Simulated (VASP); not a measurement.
# CrO₂: G0W0

CrO₂, R-3m (no. 166), 3 atoms in the cell. PBE, DFT+U, GW; PAW potentials Cr_sv_GW, O_GW (PBE set).

GW scheme: G0W0; Iterations: 1; Orbital cutoff (eV): 500; Response cutoff (eV): 130; Empty bands, in units of the plane waves under the response cutoff: 0.8; Frequency points: 96; Hubbard U: Cr shell d, U 5.

## Input

INCAR.step1:
```
ALGO     = All            # electronic algorithm
EDIFF    = 1E-8           # SCF threshold, eV
ENCUT    = 500            # plane-wave cutoff, eV
GGA      = PE             # functional
ISEARCH  = 1            
ISMEAR   = 0              # smearing method
ISPIN    = 2              # spin polarisation
KPAR     = 4            
LASPH    = True           # aspherical terms in the spheres
LCHARG   = False          # write CHGCAR
LDAU     = True           # DFT+U
LDAUJ    = 0 0          
LDAUL    = 2 -1           # shell
LDAUTYPE = 2            
LDAUU    = 5 0            # U, eV
LMAXMIX  = 4              # l up to which the mixer works
LORBIT   = 11             # projections on sites
LREAL    = False          # projectors in reciprocal space
LWAVE    = True           # write WAVECAR
MAGMOM   = 3 0 0          # initial moments
NELM     = 150            # most SCF steps
PREC     = Accurate       # precision mode
SIGMA    = 0.05           # smearing width, eV
```

INCAR.step2, as INCAR.step1 but for:
```
- ALGO = All
- ISEARCH = 1
- NELM = 150
+ ALGO = Exact
+ ISTART = 1
+ LOPTICS = True
+ NBANDS = 112
+ NELM = 1
```

INCAR.step3, as INCAR.step2 but for:
```
- ALGO = Exact
- EDIFF = 1E-8
- LOPTICS = True
- LWAVE = True
- NELM = 1
+ ALGO = EVGW0
+ ENCUTGW = 130
+ LWAVE = False
+ NBANDSGW = 22
+ NELMGW = 1
+ NOMEGA = 96
+ OMEGAMAX = 20
+ PRECFOCK = Fast
```

KPOINTS:
```
k-points
0
Gamma
  3 3 3
```

POSCAR:
```
CrO2
1.0
    1.4899679969      0.8602334241      4.7899538005
   -1.4899679969      0.8602334241      4.7899538005
    0.0000000000     -1.7204668482      4.7899538005
Cr O
1 2
Direct
    0.5000000000      0.5000000000      0.5000000000
    0.2309180000      0.2309180000      0.2309180000
    0.7690820000      0.7690820000      0.7690820000
```

Commands (each step's output is kept before the next begins):
```
cat potpaw_PBE.64/Cr_sv_GW/POTCAR potpaw_PBE.64/O_GW/POTCAR > POTCAR
cp INCAR.step1 INCAR
mpirun -np 4 vasp_std > vasp.out
cp INCAR.step2 INCAR
mpirun -np 4 vasp_std > vasp.out
cp INCAR.step3 INCAR
mpirun -np 4 vasp_std > vasp.out
```

## Result

- Quasiparticle gap on the mesh (eV): 2.76
- Gap of the starting point on the mesh (eV): 1.06
- Quasiparticle gap at the zone centre (eV): 4.18
- Starting gap at the zone centre (eV): 2.68
- Correction of the gap between the band edges on the mesh (eV): 1.70
- Shift of the valence top (eV): -0.19
- Shift of the conduction bottom (eV): 1.52
- Z of the valence top at the zone centre: 0.70
- Static dielectric constant, RPA: 6.1

Levels near the gap, spin 1:

| k point | band | start (eV) | quasiparticle (eV) |
|---|---|---|---|
| 0 0 0 | 10 | -1.21 | -1.35 |
| 0 0 0 | 11 | -1.21 | -1.35 |
| 0 0 0 | 12 | 1.46 | 1.16 |
| 0 0 0 | 13 | 1.46 | 1.16 |
| 0 0 0 | 14 | 1.72 | 1.54 |
| 0 0 0 | 15 | 4.40 | 5.72 |
| 0 0 0 | 16 | 6.40 | 7.76 |
| 0 0 0 | 17 | 6.40 | 7.76 |
| -0.3333 0.3333 0 | 10 | -0.19 | -0.27 |
| -0.3333 0.3333 0 | 11 | -0.19 | -0.27 |
| -0.3333 0.3333 0 | 12 | 0.30 | -0.09 |
| -0.3333 0.3333 0 | 13 | 1.10 | 0.85 |
| -0.3333 0.3333 0 | 14 | 1.14 | 0.89 |
| -0.3333 0.3333 0 | 15 | 2.85 | 4.36 |
| -0.3333 0.3333 0 | 16 | 5.35 | 6.78 |
| -0.3333 0.3333 0 | 17 | 5.43 | 6.86 |

Levels near the gap, spin 2:

| k point | band | start (eV) | quasiparticle (eV) |
|---|---|---|---|
| 0 0 0 | 10 | 1.40 | 1.07 |
| 0 0 0 | 11 | 1.40 | 1.07 |
| 0 0 0 | 12 | 1.56 | 1.31 |
| 0 0 0 | 13 | 5.31 | 7.05 |
| 0 0 0 | 14 | 5.31 | 7.05 |
| 0 0 0 | 15 | 5.68 | 7.26 |
| 0 0 0 | 16 | 7.77 | 9.45 |
| 0 0 0 | 17 | 7.77 | 9.45 |
| 0.3333 0.3333 0.3333 | 10 | 0.85 | 0.50 |
| 0.3333 0.3333 0.3333 | 11 | 1.37 | 1.04 |
| 0.3333 0.3333 0.3333 | 12 | 1.37 | 1.04 |
| 0.3333 0.3333 0.3333 | 13 | 5.31 | 7.05 |
| 0.3333 0.3333 0.3333 | 14 | 5.31 | 7.05 |
| 0.3333 0.3333 0.3333 | 15 | 5.64 | 7.21 |
| 0.3333 0.3333 0.3333 | 16 | 7.79 | 9.46 |
| 0.3333 0.3333 0.3333 | 17 | 7.79 | 9.46 |

Limits: band edges that lie off the 3 × 3 × 3 mesh are missed.

VASP 6.6.1 took 348 s on 4 cores (Intel Xeon Platinum 8259CL @ 2.50GHz (Skylake/Cascade Lake)), a shared host.
